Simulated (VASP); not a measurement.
# YAu (Pm-3m) in VASP: a series of runs

Runs on YAu. Level: PBEsol. Tasks: single point.

Program: VASP 6.6.1. These are calculated values, not measurements. Logs are shortened: lines on timing, memory, paths and dates and some standing lists are left out, and cuts for length are marked.

### Step 1. The cell of the first run

Symmetry: Pm-3m, No. 221, cubic system. Conventional cell: a = 3.559 Å, b = 3.559 Å, c = 3.559 Å, α = 90.00°, β = 90.00°, γ = 90.00°. Y (site symmetry m-3m) has 8 Au at 3.08 Å and 6 Y at 3.56 Å within 4.1 Å. Within 4.1 Å of Au (site symmetry m-3m) lie 8 Y at 3.08 Å and 6 Au at 3.56 Å.

### Step 2. Single point, PBEsol

The input, INCAR:

```
  ALGO = Normal
  EDIFF = 1E-6
  ENCUT = 500
  GGA = PS
  GGA_COMPAT = F
  ISIF = 2
  ISMEAR = -1
  LASPH = T
  LCHARG = T
  LELF = T
  LREAL = F
  LVHAR = T
  LWAVE = F
  NBANDS = 18
  NELM = 120
  PREC = Accurate
  SIGMA = 0.25
```

The input, KPOINTS:

```
k-points
0
Gamma
  9 9 9
```

The input, POSCAR:

```
YAu
1.0
    3.5590000000      0.0000000000      0.0000000000
    0.0000000000      3.5590000000      0.0000000000
    0.0000000000      0.0000000000      3.5590000000
Y Au
1 1
Direct
    0.5000000000      0.5000000000      0.5000000000
    0.0000000000      0.0000000000      0.0000000000
```

Potentials or basis: VASP PAW PBE potentials, release 64 (Y_sv, Au).

Launch:

```bash
$ cat potpaw_PBE.64/Y_sv/POTCAR potpaw_PBE.64/Au/POTCAR > POTCAR
$ mpirun -np 1 vasp_std > vasp.out
```

OUTCAR:

```text
EDIFF = 1E-6
   ENCUT = 500
   GGA = PS
   ISIF = 2
   ISMEAR = -1
   LASPH = T
   LREAL = F
   NELM = 120
   PREC = Accurate

 ion  position               nearest neighbor table
   1  0.500  0.500  0.500-   2 3.08   2 3.08   2 3.08   2 3.08   2 3.08   2 3.08   2 3.08   2 3.08

   2  0.000  0.000  0.000-   1 3.08   1 3.08   1 3.08   1 3.08   1 3.08   1 3.08   1 3.08   1 3.08

  LATTYP: Found a simple cubic cell.
 ALAT       =     3.5590000000

  Lattice vectors:

 A1 = (   3.5590000000,   0.0000000000,   0.0000000000)
 A2 = (   0.0000000000,   3.5590000000,   0.0000000000)
 A3 = (   0.0000000000,   0.0000000000,   3.5590000000)

Analysis of symmetry for initial positions (statically):
=====================================================================
 Subroutine PRICEL returns:
 Original cell was already a primitive cell.

 Routine SETGRP: Setting up the symmetry group for a
 simple cubic supercell.

 Subroutine GETGRP returns: Found 48 space group operations
 (whereof 48 operations were pure point group operations)
 out of a pool of 48 trial point group operations.

The static configuration has the point symmetry O_h .

Analysis of symmetry for dynamics (positions and initial velocities):
=====================================================================
 Subroutine PRICEL returns:
 Original cell was already a primitive cell.

 Routine SETGRP: Setting up the symmetry group for a
 simple cubic supercell.

 Subroutine GETGRP returns: Found 48 space group operations
 (whereof 48 operations were pure point group operations)
 out of a pool of 48 trial point group operations.

The dynamic configuration has the point symmetry O_h .

 Subroutine INISYM returns: Found 48 space group operations
 (whereof 48 operations are pure point group operations),
 and found     1 'primitive' translations

----------------------------------------------------------------------------------------

                                     Primitive cell

  volume of cell :      45.0800

  direct lattice vectors                    reciprocal lattice vectors
     3.559000000  0.000000000  0.000000000     0.280977803  0.000000000  0.000000000
     0.000000000  3.559000000  0.000000000     0.000000000  0.280977803  0.000000000
     0.000000000  0.000000000  3.559000000     0.000000000  0.000000000  0.280977803

  length of vectors
     3.559000000  3.559000000  3.559000000     0.280977803  0.280977803  0.280977803

  position of ions in fractional coordinates (direct lattice)
     0.500000000  0.500000000  0.500000000
     0.000000000  0.000000000  0.000000000

  ion indices of the primitive-cell ions
   primitive index   ion index
                 1           1
                 2           2

----------------------------------------------------------------------------------------

 KPOINTS: k-points

Automatic generation of k-mesh.
 Grid dimensions read from file:
 generate k-points for:    9    9    9

 Generating k-lattice:

  Cartesian coordinates                     Fractional coordinates (reciprocal lattice)
     0.031219756  0.000000000  0.000000000     0.111111111  0.000000000  0.000000000
     0.000000000  0.031219756  0.000000000     0.000000000  0.111111111  0.000000000
     0.000000000  0.000000000  0.031219756     0.000000000  0.000000000  0.111111111

  Length of vectors
     0.031219756  0.031219756  0.031219756

  Shift w.r.t. Gamma in fractional coordinates (k-lattice)
     0.000000000  0.000000000  0.000000000

 Subroutine IBZKPT returns following result:
 ===========================================

 Found     35 irreducible k-points:

 Following reciprocal coordinates:
            Coordinates               Weight
  0.000000  0.000000  0.000000      1.000000
  0.111111  0.000000  0.000000      6.000000
  0.222222  0.000000  0.000000      6.000000
  0.333333  0.000000  0.000000      6.000000
  0.444444  0.000000  0.000000      6.000000
  0.111111  0.111111  0.000000     12.000000
[... 16 lines left out ...]
  0.333333  0.333333  0.111111     24.000000
  0.444444  0.333333  0.111111     48.000000
 [... further k-points ...]
   k-points           NKPTS =     35   k-points in BZ     NKDIM =     35   number of bands    NBANDS=     18
   number of dos      NEDOS =    301   number of ions     NIONS =      2
   total plane-waves  NPLWV =  21952
   dimension x,y,z NGX =    28 NGY =   28 NGZ =   28
   dimension x,y,z NGXF=    56 NGYF=   56 NGZF=   56
   ions per type =               1   1
   NGX,Y,Z   is equivalent  to a cutoff of  13.08, 13.08, 13.08 a.u.
   NGXF,Y,Z  is equivalent  to a cutoff of  26.16, 26.16, 26.16 a.u.
 SYSTEM =  unknown system
   PREC   = accura    normal or accurate (medium, high low for compatibility)
   ISTART =      0    job   : 0-new  1-cont  2-samecut
   ICHARG =      2    charge: 1-file 2-atom 10-const
   ISPIN  =      1    spin polarized calculation?
   LNONCOLLINEAR =      F non collinear calculations
   LSORBIT =      F    spin-orbit coupling
   LASPH  =      T    aspherical Exc in radial PAW
   ENCUT  =  500.0 eV  36.75 Ry    6.06 a.u.   6.49  6.49  6.49*2*pi/ulx,y,z
   NELM   =    120;   NELMIN=  2; NELMDL= -5     # of ELM steps
   EDIFF  = 0.1E-05   stopping-criterion for ELM
   LREAL  =      F    real-space projection
   EDIFFG = 0.1E-04   stopping-criterion for IOM
   NSW    =      0    number of steps for IOM
   IBRION =     -1    ionic relax: 0-MD 1-quasi-New 2-CG
   NFREE  =      0    steps in history (QN), initial steepest desc. (CG)
   ISIF   =      2    stress and relaxation
   ISYM   =      2    0-nonsym 1-usesym 2-fastsym
   POTIM  = 0.5000    time-step for ionic-motion
   TEBEG  =    0.0;   TEEND  =   0.0 temperature during run
   PSTRESS=    0.0 pullay stress
   NELECT =      22.0000    total number of electrons
   NUPDOWN=      -1.0000    fix difference up-down
   EMIN   =  10.00;   EMAX   =-10.00  energy-range for DOS
   EFERMI =   0.00;   METHOD = LEGACY
   ISMEAR =    -1;   SIGMA  =   0.25  broadening in eV -4-tet -1-fermi 0-gaus
   EFERMI_NEDOS =   21; number of points for ismear=-14 and -15
   IALGO  =     38    algorithm
   IMIX   =      4    mixing-type and parameters
     AMIX     =   0.40;   BMIX     =  1.00
     AMIX_MAG =   1.60;   BMIX_MAG =  1.00
  volume/ion in A,a.u.               =      22.54       152.11
  Fermi-wavevector in a.u.,A,eV,Ry     =   1.288905  2.435678 22.603050  1.661277
  Thomas-Fermi vector in A             =   2.420831
   LORBIT       =      0    0 simple, 1 ext, 2 COOP (PROOUT), +10 PAW based schemes
   GGA     = PS    functional components
   LHFCALC =     F    Hartree Fock is set to
   AEXX    =    0.0000 exact exchange contribution
   IVDW    =     0    specifies the selected vdW correction
   LEPSILON=     F    determine dielectric tensor
   LRPA    =     F    only Hartree local field effects (RPA)
 non-spin polarized calculation
  energy-cutoff  :      500.00
  volume of cell :       45.08
 maximum number of plane-waves:      1189
 NGX is ok and might be reduce to    28
   NGX = 13   NGY = 13   NGZ = 13

 number of electron      22.0000002 magnetization

 Free energy of the ion-electron system (eV)
  ---------------------------------------------------
  ext. energy  EPLUGINS =         0.00000000
  ---------------------------------------------------
  free energy    TOTEN  =       -12.62579967 eV

  energy without entropy =      -12.33205284  energy(sigma->0) =      -12.47892626

 E-fermi :   6.1593     XC(G=0): -11.2170

 val. band max:        6.1105847714   @ k =   0.4444   0.3333   0.2222
 cond. band min:       6.1669743960   @ k =   0.4444   0.4444   0.1111
 fundamental gap:      0.0563896245
 Fermi energy:         6.1593261496

 k-point     1 :       0.0000    0.0000    0.0000
  band No.  band energies     occupation
      1     -36.6460      2.00000
      2     -16.5174      2.00000
      3     -16.5174      2.00000
      4     -16.5174      2.00000
      5      -1.4168      2.00000
      6       0.5057      2.00000
[... 10 lines left out ...]
     17      11.8971      0.00000
     18      11.8971      0.00000

 k-point     2 :       0.1111    0.0000    0.0000
  band No.  band energies     occupation
      1     -36.6429      2.00000
      2     -16.5627      2.00000
      3     -16.5146      2.00000
      4     -16.5146      2.00000
      5      -1.2121      2.00000
      6       0.5525      2.00000
[... 10 lines left out ...]
     17      12.9881      0.00000
     18      12.9881      0.00000

 k-point     3 :       0.2222    0.0000    0.0000
  band No.  band energies     occupation
      1     -36.6351      2.00000
      2     -16.6752      2.00000
      3     -16.5076      2.00000
      4     -16.5076      2.00000
      5      -0.6384      2.00000
      6       0.6768      2.00000
[... 10 lines left out ...]
     17      14.6348      0.00000
     18      14.6348      0.00000

 k-point     4 :       0.3333    0.0000    0.0000
  band No.  band energies     occupation
      1     -36.6263      2.00000
      2     -16.7997      2.00000
      3     -16.4997      2.00000
      4     -16.4997      2.00000
      5       0.1308      2.00000
      6       0.8299      2.00000
[... 375 lines left out ...]
      4     -16.5185      2.00000
      5       0.7244      2.00000
      6       0.9756      2.00000
[... 10 lines left out ...]
     17      14.0065      0.00000
     18      15.8160      0.00000

 k-point    23 :       0.3333    0.3333    0.1111
  band No.  band energies     occupation
      1     -36.6053      2.00000
      2     -16.7580      2.00000
      3     -16.7422      2.00000
      4     -16.5138      2.00000
      5       0.5621      2.00000
      6       0.8934      2.00000
[... 10 lines left out ...]
     17      12.8507      0.00000
     18      15.6844      0.00000

 k-point    24 :       0.4444    0.3333    0.1111
  band No.  band energies     occupation
      1     -36.5999      2.00000
      2     -16.8222      2.00000
      3     -16.7374      2.00000
      4     -16.5060      2.00000
      5       0.5911      2.00000
      6       0.7403      2.00000
[... 10 lines left out ...]
     17      12.9366      0.00000
     18      14.8115      0.00000

 [... further k-points ...]

------------------------ aborting loop because EDIFF is reached ----------------------------------------

  FORCE on cell =-STRESS in cart. coord.  units (eV):
  Direction    XX          YY          ZZ          XY          YZ          ZX
  --------------------------------------------------------------------------------------
  -------------------------------------------------------------------------------------
  Total       -0.2024106     -0.2024106     -0.2024106      0.0000000      0.0000000      0.0000000
  in kB       -7.1938247     -7.1938247     -7.1938247      0.0000000      0.0000000      0.0000000
  external PRESSURE =      -7.1938247 kB  Pullay stress =       0.0000000 kB

 VOLUME and BASIS-vectors are now :
 -----------------------------------------------------------------------------
  energy-cutoff  :      500.00
  volume of cell :       45.08
      direct lattice vectors                 reciprocal lattice vectors
     3.559000000  0.000000000  0.000000000     0.280977803  0.000000000  0.000000000
     0.000000000  3.559000000  0.000000000     0.000000000  0.280977803  0.000000000
     0.000000000  0.000000000  3.559000000     0.000000000  0.000000000  0.280977803

 POSITION                                       TOTAL-FORCE (eV/Angst)
 -----------------------------------------------------------------------------------
      1.77950      1.77950      1.77950         0.000000      0.000000      0.000000
      0.00000      0.00000      0.00000         0.000000      0.000000      0.000000
 -----------------------------------------------------------------------------------
    total drift:                                0.000000      0.000000      0.000000

  FREE ENERGIE OF THE ION-ELECTRON SYSTEM (eV)
  ---------------------------------------------------
  free  energy   TOTEN  =       -12.6257996682 eV

  energy  without entropy=      -12.3320528450  energy(sigma->0) =      -12.47892626
```

Wall time 31 s (1 thread of AMD EPYC 7R43 (Zen 3), shared host); peak memory 0.16 GiB.

What came out:

* Free energy: -12.6258 eV
* Pressure: -0.7 GPa
* Band gap on the k mesh: zero (bands 11 and 12 overlap by 2.48 eV)

Caveat: the PAW data sets were made with another functional, which shifts forces and pressure a little; spin-orbit coupling is left out, which moves the levels of the heavy elements.

### Step 3. Single point, PBEsol

The input, INCAR:

```
SYSTEM = YAu
PREC = Accurate
ENCUT = 500
EDIFF = 1E-6
ISMEAR = -1
SIGMA = 0.15
LREAL = .False.
LASPH = .True.
NELM = 120
ALGO = Normal
ISIF = 2
LWAVE = .False.
LCHARG = .False.
GGA = PS
NBANDS = 18
GGA_COMPAT = .False.
```

The input, KPOINTS:

```
regular mesh
0
Gamma
  9 9 9
  0 0 0
```

POSCAR is that of step 2.

Potentials or basis: VASP PAW PBE potentials, release 64 (Y_sv, Au).

Launch:

```bash
$ cat potpaw_PBE.64/Y_sv/POTCAR potpaw_PBE.64/Au/POTCAR > POTCAR
$ mpirun -np 1 vasp_std > vasp.out
```

It took 30 s on 1 thread of AMD EPYC 7R43 (Zen 3), shared host; peak memory 0.16 GiB.

It converged, with:

```
Free energy            : -12.5343 eV
Pressure               : -0.9 GPa
Band gap on the k mesh : zero (bands 11 and 12 overlap by 2.47 eV)
```

Levels at points of the mesh, in eV from the Fermi level:
| k point | band 8 | band 9 | band 10 | band 11 | band 12 | band 13 | band 14 | band 15 |
| --- | --- | --- | --- | --- | --- | --- | --- | --- |
| (0.00, 0.00, 0.00) | -4.42 | -4.42 | -4.42 | 0.94 | 0.94 | 4.54 | 4.54 | 4.54 |

Caveat: the PAW data sets were made with another functional, which shifts forces and pressure a little; spin-orbit coupling is left out, which moves the levels of the heavy elements.

### Step 4. Single point, PBEsol

The input, INCAR:

```
PREC     = Accurate       # precision mode
ENCUT    = 500            # plane-wave cutoff, eV
EDIFF    = 1E-6           # SCF threshold, eV
ISMEAR   = -1             # smearing method
SIGMA    = 0.1            # smearing width, eV
LREAL    = F              # projectors in reciprocal space
LASPH    = T              # aspherical terms in the spheres
NELM     = 120            # most SCF steps
ALGO     = Normal         # electronic algorithm
ISIF     = 2              # what is computed and relaxed
LWAVE    = F              # write WAVECAR
LCHARG   = F              # write CHGCAR
GGA      = PS             # functional
NBANDS   = 18             # bands
GGA_COMPAT= F
```

The input, KPOINTS:

```
Automatic mesh
0
Gamma
  9 9 9
```

POSCAR is that of step 3.

Launch:

```bash
$ cat potpaw_PBE.64/Y_sv/POTCAR potpaw_PBE.64/Au/POTCAR > POTCAR
$ mpirun -np 1 vasp_std > vasp.out
```

Run time: 24 s. Hardware: 1 thread of AMD EPYC 7R43 (Zen 3), shared host; peak memory 0.16 GiB.

It converged, with:

```
Free energy            : -12.5079 eV
Pressure               : -0.9 GPa
Band gap on the k mesh : zero (bands 11 and 12 overlap by 2.47 eV)
```

Levels at points of the mesh, in eV from the Fermi level:
```csv
k point,band 9,band 10,band 11,band 12,band 13,band 14
"(0.00, 0.00, 0.00)",-4.41,-4.41,0.94,0.94,4.54,4.54
```

Caveat: the PAW data sets were made with another functional, which shifts forces and pressure a little; spin-orbit coupling is left out, which moves the levels of the heavy elements.

### Step 5. Single point, PBEsol

The input, INCAR:

```
ALGO = Normal
EDIFF = 1E-6
ENCUT = 500
GGA = PS
GGA_COMPAT = F
ISIF = 2
ISMEAR = -1
LASPH = T
LCHARG = F
LREAL = F
LWAVE = F
NBANDS = 18
NELM = 120
PREC = Accurate
SIGMA = 0.05
```

The input, KPOINTS:

```
k-points
0
Gamma
  9 9 9
```

POSCAR is that of step 4.

Launch:

```bash
$ cat potpaw_PBE.64/Y_sv/POTCAR potpaw_PBE.64/Au/POTCAR > POTCAR
$ mpirun -np 1 vasp_std > vasp.out
```

It took 26 s on 1 thread of AMD EPYC 7R43 (Zen 3), shared host; peak memory 0.15 GiB.

Results (log left out):

- Free energy: -12.4917 eV
- Pressure: -0.9 GPa
- Band gap on the k mesh: zero (bands 11 and 12 overlap by 2.47 eV)

Levels at points of the mesh, in eV from the Fermi level:
```tsv
k point	band 8	band 9	band 10	band 11	band 12	band 13	band 14	band 15
(0.00, 0.00, 0.00)	-4.39	-4.39	-4.39	0.95	0.95	4.55	4.55	4.55
```

Caveat: the PAW data sets were made with another functional, which shifts forces and pressure a little; spin-orbit coupling is left out, which moves the levels of the heavy elements.

### Step 6. Single point, PBEsol

The input, INCAR:

```
PREC     = Accurate       # precision mode
ENCUT    = 500            # plane-wave cutoff, eV
EDIFF    = 1E-6           # SCF threshold, eV
ISMEAR   = -1             # smearing method
SIGMA    = 0.025          # smearing width, eV
LREAL    = F              # projectors in reciprocal space
LASPH    = T              # aspherical terms in the spheres
NELM     = 120            # most SCF steps
ALGO     = Normal         # electronic algorithm
ISIF     = 2              # what is computed and relaxed
LWAVE    = F              # write WAVECAR
LCHARG   = F              # write CHGCAR
GGA      = PS             # functional
NBANDS   = 18             # bands
GGA_COMPAT= F
```

The input, KPOINTS:

```
regular mesh
0
Gamma
  9 9 9
```

POSCAR is that of step 5.

Potentials or basis: VASP PAW PBE potentials, release 64 (Y_sv, Au).

Launch:

```bash
$ cat potpaw_PBE.64/Y_sv/POTCAR potpaw_PBE.64/Au/POTCAR > POTCAR
$ mpirun -np 1 vasp_std > vasp.out
```

Run time: 26 s. Hardware: 1 thread of AMD EPYC 7R43 (Zen 3), shared host; peak memory 0.15 GiB.

It converged, with:

```yaml
Free_energy: -12.4868 eV
Pressure: -0.9 GPa
Band_gap_on_the_k_mesh: zero (bands 11 and 12 overlap by 2.47 eV)
```

Levels at points of the mesh, in eV from the Fermi level:
```csv
k point,band 7,band 8,band 9,band 10,band 11,band 12,band 13,band 14,band 15,band 16
"(0.00, 0.00, 0.00)",-5.61,-4.37,-4.37,-4.37,0.97,0.97,4.57,4.57,4.57,5.75
```

Caveat: the PAW data sets were made with another functional, which shifts forces and pressure a little; spin-orbit coupling is left out, which moves the levels of the heavy elements.

### Step 7. The runs side by side

| smearing | gap on the mesh (eV) | pressure (GPa) |
| --- | --- | --- |
| fermi-dirac 0.25 eV | none | -0.7 |
| fermi-dirac 0.15 eV | none | -0.9 |
| fermi-dirac 0.1 eV | none | -0.9 |
| fermi-dirac 0.05 eV | none | -0.9 |
| fermi-dirac 0.025 eV | none | -0.9 |

Alike in all rows: task single point; level PBEsol; potentials or basis VASP PAW PBE potentials, release 64 (Y_sv, Au); no spin polarisation; cell as given; k mesh 9 × 9 × 9; cutoff (eV) 500.

Caveats: the PAW data sets were made with another functional, which shifts forces and pressure a little; spin-orbit coupling is left out, which moves the levels of the heavy elements.

Absolute energies hang on the potentials; compare differences alone.
